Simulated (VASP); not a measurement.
# TaAgO3 (P4/mmm) in VASP: further runs, part 2 of 2

VASP 6.6.1.

### Step 3. Single point, PBEsol

INCAR

```
SYSTEM = TaAgO3
ALGO     = Fast           ! electronic algorithm
EDIFF    = 1E-6           ! SCF threshold, eV
ENCUT    = 520            ! plane-wave cutoff, eV
GGA      = PS             ! functional
ISIF     = 2              ! what is computed and relaxed
ISMEAR   = 0              ! smearing method
LASPH    = .True.         ! aspherical terms in the spheres
LCHARG   = .False.        ! write CHGCAR
LREAL    = .False.        ! projectors in reciprocal space
LWAVE    = .False.        ! write WAVECAR
NBANDS   = 28             ! bands
NELM     = 100            ! most SCF steps
PREC     = Accurate       ! precision mode
SIGMA    = 0.05           ! smearing width, eV
```

KPOINTS

```
k-points
0
Gamma
  8 8 8
  0 0 0
```

POSCAR

```
TaAgO3
1.0
    3.6644640643      0.0000000000      0.0000000000
    0.0000000000      3.6644640643      0.0000000000
    0.0000000000      0.0000000000      4.7638032836
Ta Ag O
1 1 3
Direct
    0.0000000000      0.0000000000      0.0000000000
    0.5000000000      0.5000000000      0.5000000000
    0.0000000000      0.0000000000      0.5000000000
    0.0000000000      0.5000000000      0.0000000000
    0.5000000000      0.0000000000      0.0000000000
```

Potentials or basis: VASP PAW PBE potentials, release 64 (Ta_pv, Ag, O).

Run with:

```
$ cat potpaw_PBE.64/Ta_pv/POTCAR potpaw_PBE.64/Ag/POTCAR potpaw_PBE.64/O/POTCAR > POTCAR
$ mpirun -np 1 vasp_std > vasp.out
```

OUTCAR:

```text
SYSTEM = TaAgO3
   EDIFF = 1E-6
   ENCUT = 520
   GGA = PS
   ISIF = 2
   ISMEAR = 0
   LASPH = .True.
   LREAL = .False.
   NELM = 100
   PREC = Accurate

 ion  position               nearest neighbor table
   1  0.000  0.000  0.000-   4 1.83   5 1.83   4 1.83   5 1.83   3 2.38   3 2.38   2 3.52   2 3.52
                             2 3.52   2 3.52   2 3.52   2 3.52   2 3.52   2 3.52
   2  0.500  0.500  0.500-   3 2.59   3 2.59   3 2.59   3 2.59   1 3.52   1 3.52   1 3.52   1 3.52
                             1 3.52   1 3.52   1 3.52   1 3.52
   3  0.000  0.000  0.500-   1 2.38   1 2.38   2 2.59   2 2.59   2 2.59   2 2.59
   4  0.000  0.500  0.000-   1 1.83   1 1.83
   5  0.500  0.000  0.000-   1 1.83   1 1.83

  LATTYP: Found a simple tetragonal cell.
 ALAT       =     3.6644640643
 C/A-ratio  =     1.3000000000

  Lattice vectors:

 A1 = (   3.6644640643,   0.0000000000,   0.0000000000)
 A2 = (   0.0000000000,   3.6644640643,   0.0000000000)
 A3 = (   0.0000000000,   0.0000000000,   4.7638032836)

Analysis of symmetry for initial positions (statically):
=====================================================================
[... 183 lines left out ...]
 cond. band min:       4.6794729953   @ k =   0.1250   0.0000   0.0000
 fundamental gap:      0.3127282530
 Fermi energy:         4.3686722275

 k-point     1 :       0.0000    0.0000    0.0000
  band No.  band energies     occupation
      1     -31.3241      2.00000
      2     -31.3241      2.00000
      3     -31.1104      2.00000
      4     -15.6955      2.00000
      5     -15.1141      2.00000
      6     -12.7314      2.00000
[... 733 lines left out ...]
     27      12.2915      0.00000
     28      14.8861      0.00000

 [... further k-points ...]

------------------------ aborting loop because EDIFF is reached ----------------------------------------

  FORCE on cell =-STRESS in cart. coord.  units (eV):
  Direction    XX          YY          ZZ          XY          YZ          ZX
  --------------------------------------------------------------------------------------
  -------------------------------------------------------------------------------------
  Total       14.8152215     14.8152215    -10.5983237      0.0000000      0.0000000      0.0000000
  in kB      371.0598613    371.0598613   -265.4440578      0.0000000      0.0000000      0.0000000
  external PRESSURE =     158.8918883 kB  Pullay stress =       0.0000000 kB

 VOLUME and BASIS-vectors are now :
 -----------------------------------------------------------------------------
  energy-cutoff  :      520.00
  volume of cell :       63.97
      direct lattice vectors                 reciprocal lattice vectors
     3.664464064  0.000000000  0.000000000     0.272891201  0.000000000  0.000000000
     0.000000000  3.664464064  0.000000000     0.000000000  0.272891201  0.000000000
     0.000000000  0.000000000  4.763803284     0.000000000  0.000000000  0.209916309

 POSITION                                       TOTAL-FORCE (eV/Angst)
 -----------------------------------------------------------------------------------
      0.00000      0.00000      0.00000         0.000000      0.000000      0.000000
      1.83223      1.83223      2.38190         0.000000      0.000000      0.000000
      0.00000      0.00000      2.38190         0.000000      0.000000      0.000000
      0.00000      1.83223      0.00000         0.000000      0.000000      0.000000
      1.83223      0.00000      0.00000         0.000000      0.000000      0.000000
 -----------------------------------------------------------------------------------
    total drift:                                0.000000      0.000000     -0.000000

  FREE ENERGIE OF THE ION-ELECTRON SYSTEM (eV)
  ---------------------------------------------------
  free  energy   TOTEN  =       -39.0409220476 eV

  energy  without entropy=      -39.0407961454  energy(sigma->0) =      -39.04085910
```

OSZICAR:

```text
N       E                     dE             d eps       ncg     rms          rms(c)
DAV:   1     0.324905929491E+03    0.32491E+03   -0.21817E+04  4200   0.143E+03
DAV:   2    -0.263492236995E+02   -0.35126E+03   -0.33850E+03  4820   0.382E+02
DAV:   3    -0.466452244917E+02   -0.20296E+02   -0.20110E+02  4968   0.946E+01
DAV:   4    -0.468439340062E+02   -0.19871E+00   -0.19856E+00  4632   0.995E+00
DAV:   5    -0.468457080487E+02   -0.17740E-02   -0.17739E-02  4844   0.917E-01    0.417E+01
RMM:   6    -0.394864236127E+02    0.73593E+01   -0.25150E+01  4440   0.261E+01    0.173E+01
RMM:   7    -0.392438670044E+02    0.24256E+00   -0.24991E+00  4529   0.893E+00    0.103E+01
RMM:   8    -0.390586356762E+02    0.18523E+00   -0.37729E-01  4746   0.342E+00    0.365E+00
RMM:   9    -0.390413502732E+02    0.17285E-01   -0.79290E-02  4902   0.180E+00    0.317E-01
RMM:  10    -0.390410318935E+02    0.31838E-03   -0.13675E-02  5184   0.638E-01    0.170E-01
RMM:  11    -0.390410472817E+02   -0.15388E-04   -0.30617E-03  4790   0.363E-01    0.129E-01
RMM:  12    -0.390409208117E+02    0.12647E-03   -0.66600E-04  5213   0.142E-01    0.295E-02
RMM:  13    -0.390409239093E+02   -0.30977E-05   -0.14705E-04  5134   0.726E-02    0.208E-02
RMM:  14    -0.390409217868E+02    0.21226E-05   -0.28586E-05  5193   0.313E-02    0.631E-03
RMM:  15    -0.390409220476E+02   -0.26079E-06   -0.70575E-06  4432   0.144E-02
   1 F= -.39040922E+02 E0= -.39040859E+02  d E =-.125902E-03
```

stdout:

```text
POSCAR found type information on POSCAR TaAgO
 POSCAR found :  3 types and       5 ions
 scaLAPACK will be used
 -----------------------------------------------------------------------------
|                                                                             |
|                                                                             |
|     You enforced a specific xc type in the INCAR file but a different       |
|     I HOPE YOU KNOW WHAT YOU ARE DOING!                                     |
|                                                                             |
 -----------------------------------------------------------------------------

 LDA part: xc-table for (Slater+PW92), standard interpolation
 POSCAR, INCAR and KPOINTS ok, starting setup
 FFT: planning ... GRIDC
 FFT: planning ... GRID_SOFT
 FFT: planning ... GRID
 WAVECAR not read
 entering main loop
```

Wall time 2.9 min (1 thread of Oxide Virtual Turin-like, shared host); peak memory 0.23 GiB.

Results:

- Free energy: -39.0409 eV
- Pressure: 15.9 GPa
- Band gap on the k mesh: zero (bands 20 and 21 overlap by 0.12 eV)

Levels at points of the mesh, in eV from the Fermi level:
```
           k point  band 16  band 17  band 18  band 19  band 20  band 21  band 22  band 23  band 24  band 25
(0.00, 0.00, 0.00)    -2.35    -2.29    -2.25    -1.97    -1.97    -0.13     0.92     0.92     0.94     3.43
(0.50, 0.00, 0.00)    -2.41    -2.16    -1.72    -1.31     0.00     0.81     1.99     4.50     4.61     4.83
(0.50, 0.50, 0.00)    -2.15    -2.09    -2.08    -2.08    -1.44     2.77     3.84     4.86     4.86     6.75
(0.00, 0.00, 0.50)    -2.37    -2.26    -2.19    -2.00    -2.00     0.88     1.66     1.66     2.47     4.68
(0.50, 0.00, 0.50)    -2.18    -2.17    -2.10    -1.31    -0.30     1.80     4.71     4.85     5.22     5.83
(0.50, 0.50, 0.50)    -2.17    -2.13    -2.13    -2.00    -1.54     2.67     5.15     5.15     6.33     6.82
```

Caveat: the stress differs along the axes, from -27 to 37 GPa; the PAW data sets were made with another functional, which shifts forces and pressure a little; spin-orbit coupling is left out, which moves the levels of the heavy elements.

### Step 4. Single point, PBEsol

INCAR

```
SYSTEM = TaAgO3
PREC     = Accurate       ! precision mode
ENCUT    = 520            ! plane-wave cutoff, eV
EDIFF    = 1E-7           ! SCF threshold, eV
ISMEAR   = 0              ! smearing method
SIGMA    = 0.05           ! smearing width, eV
LREAL    = .FALSE.        ! projectors in reciprocal space
LASPH    = .TRUE.         ! aspherical terms in the spheres
NELM     = 100            ! most SCF steps
ALGO     = Fast           ! electronic algorithm
ISIF     = 2              ! what is computed and relaxed
LWAVE    = .FALSE.        ! write WAVECAR
LCHARG   = .FALSE.        ! write CHGCAR
GGA      = PS             ! functional
NBANDS   = 28             ! bands
```

KPOINTS

```
regular mesh
0
G
  8 8 8
  0 0 0
```

Edit POSCAR of step 3 so:

```diff
@@ -2,5 +2,5 @@
 1.0
-    3.6644640643      0.0000000000      0.0000000000
-    0.0000000000      3.6644640643      0.0000000000
-    0.0000000000      0.0000000000      4.7638032836
+    3.4937715033      0.0000000000      0.0000000000
+    0.0000000000      3.4937715033      0.0000000000
+    0.0000000000      0.0000000000      5.2406572549
 Ta Ag O
```

Run with:

```
$ cat potpaw_PBE.64/Ta_pv/POTCAR potpaw_PBE.64/Ag/POTCAR potpaw_PBE.64/O/POTCAR > POTCAR
$ mpirun -np 1 vasp_std > vasp.out
```

It took 4.5 min on 1 thread of Oxide Virtual Turin-like, shared host; peak memory 0.24 GiB.

The run converged. Its results:

```
Free energy            : -35.8774 eV
Pressure               : 45.9 GPa
Band gap on the k mesh : zero (bands 20 and 21 overlap by 1.28 eV)
```

Stress tensor (GPa, compression positive):
```
 80.57   0.00   0.00
  0.00  80.57   0.00
  0.00   0.00 -23.40
```

Levels at points of the mesh, in eV from the Fermi level:
| k point | band 18 | band 19 | band 20 | band 21 | band 22 | band 23 |
| --- | --- | --- | --- | --- | --- | --- |
| (0.00, 0.00, 0.00) | -2.40 | -2.14 | -2.14 | -1.02 | 0.53 | 0.53 |
| (0.50, 0.00, 0.00) | -1.79 | -1.74 | 0.26 | 0.55 | 0.60 | 4.62 |
| (0.50, 0.50, 0.00) | -2.31 | -2.22 | -1.93 | 1.52 | 3.70 | 5.46 |
| (0.00, 0.00, 0.50) | -2.52 | -2.26 | -2.26 | 0.58 | 0.79 | 0.79 |
| (0.50, 0.00, 0.50) | -2.15 | -1.71 | 0.03 | 1.06 | 3.63 | 4.78 |
| (0.50, 0.50, 0.50) | -2.31 | -2.17 | -1.98 | 2.84 | 4.11 | 5.58 |

Caveat: the stress differs along the axes, from -23 to 81 GPa; the PAW data sets were made with another functional, which shifts forces and pressure a little; spin-orbit coupling is left out, which moves the levels of the heavy elements.

### Step 5. Single point, PBEsol

INCAR

```
SYSTEM = TaAgO3
PREC = Accurate ; ENCUT = 520
EDIFF = 1E-7 ; ISMEAR = 0
SIGMA = 0.05 ; LREAL = .False.
LASPH = .True. ; NELM = 60
ALGO = Normal ; ISIF = 2
LWAVE = .False. ; LCHARG = .False.
GGA = PS ; NBANDS = 28
```

KPOINTS

```
regular mesh
0
Gamma
  8 8 8
  0 0 0
```

Edit POSCAR of step 4 so:

```diff
@@ -2,5 +2,5 @@
 1.0
-    3.4937715033      0.0000000000      0.0000000000
-    0.0000000000      3.4937715033      0.0000000000
-    0.0000000000      0.0000000000      5.2406572549
+    4.2220036976      0.0000000000      0.0000000000
+    0.0000000000      4.2220036976      0.0000000000
+    0.0000000000      0.0000000000      3.5887031429
 Ta Ag O
```

Run with:

```
$ cat potpaw_PBE.64/Ta_pv/POTCAR potpaw_PBE.64/Ag/POTCAR potpaw_PBE.64/O/POTCAR > POTCAR
$ mpirun -np 1 vasp_std > vasp.out
```

Wall time 3.4 min (1 thread of Oxide Virtual Turin-like, shared host); peak memory 0.23 GiB.

Results (log left out):

| Property | Result |
| --- | --- |
| Free energy | -39.9513 eV |
| Pressure | 3.5 GPa |
| Band gap on the k mesh | 1.12 eV (least direct gap 1.61 eV) |

Stress tensor (GPa, compression positive):
```
-20.50   0.00   0.00
  0.00 -20.50   0.00
  0.00   0.00  51.51
```

Levels at points of the mesh, in eV from the valence-band top:
```tsv
k point	band 16	band 17	band 18	band 19	band 20	band 21	band 22	band 23	band 24	band 25
(0.00, 0.00, 0.00)	-1.70	-1.40	-1.40	-1.15	-1.08	1.12	1.76	1.76	1.79	4.79
(0.50, 0.00, 0.00)	-1.63	-1.57	-1.19	-0.85	-0.17	1.65	3.57	3.62	4.16	4.69
(0.50, 0.50, 0.00)	-1.74	-1.56	-0.61	-0.61	-0.02	3.65	3.65	4.72	5.12	7.34
(0.00, 0.00, 0.50)	-1.77	-1.28	-0.14	0.00	0.00	1.61	4.89	5.06	5.37	5.95
(0.50, 0.00, 0.50)	-1.59	-1.38	-1.31	-0.49	-0.37	3.71	4.99	5.71	6.06	6.77
(0.50, 0.50, 0.50)	-1.58	-1.40	-0.92	-0.92	-0.64	3.23	4.77	6.75	6.75	9.34
```

Caveat: the stress differs along the axes, from -21 to 52 GPa; the PAW data sets were made with another functional, which shifts forces and pressure a little; spin-orbit coupling is left out, which moves the levels of the heavy elements.

### Step 6. The runs side by side

| cell | gap on the mesh (eV) | pressure (GPa) |
| --- | --- | --- |
| a = 3.563, b = 3.563, c = 5.038 Å, 5 atoms | none | 32.1 |
| a = 3.664, b = 3.664, c = 4.764 Å, 5 atoms | none | 15.9 |
| a = 3.494, b = 3.494, c = 5.241 Å, 5 atoms | none | 45.9 |
| a = 4.222, b = 4.222, c = 3.589 Å, 5 atoms | 1.12 | 3.5 |

Alike in all rows: task single point; level PBEsol; potentials or basis VASP PAW PBE potentials, release 64 (Ta_pv, Ag, O); no spin polarisation; k mesh 8 × 8 × 8; cutoff (eV) 520; smearing gaussian 0.05 eV.

Caveats: the PAW data sets were made with another functional, which shifts forces and pressure a little; spin-orbit coupling is left out, which moves the levels of the heavy elements; the stress differs along the axes, from -25 to 61 GPa (at least some runs); the stress differs along the axes, from -27 to 37 GPa (at least some runs); the stress differs along the axes, from -23 to 81 GPa (at least some runs); the stress differs along the axes, from -21 to 52 GPa (at least some runs).

Total energies depend on the potentials used, so only differences within one code and one set of settings carry meaning.

The gap in the log of VASP goes by the Fermi energy; the results here count the filled bands.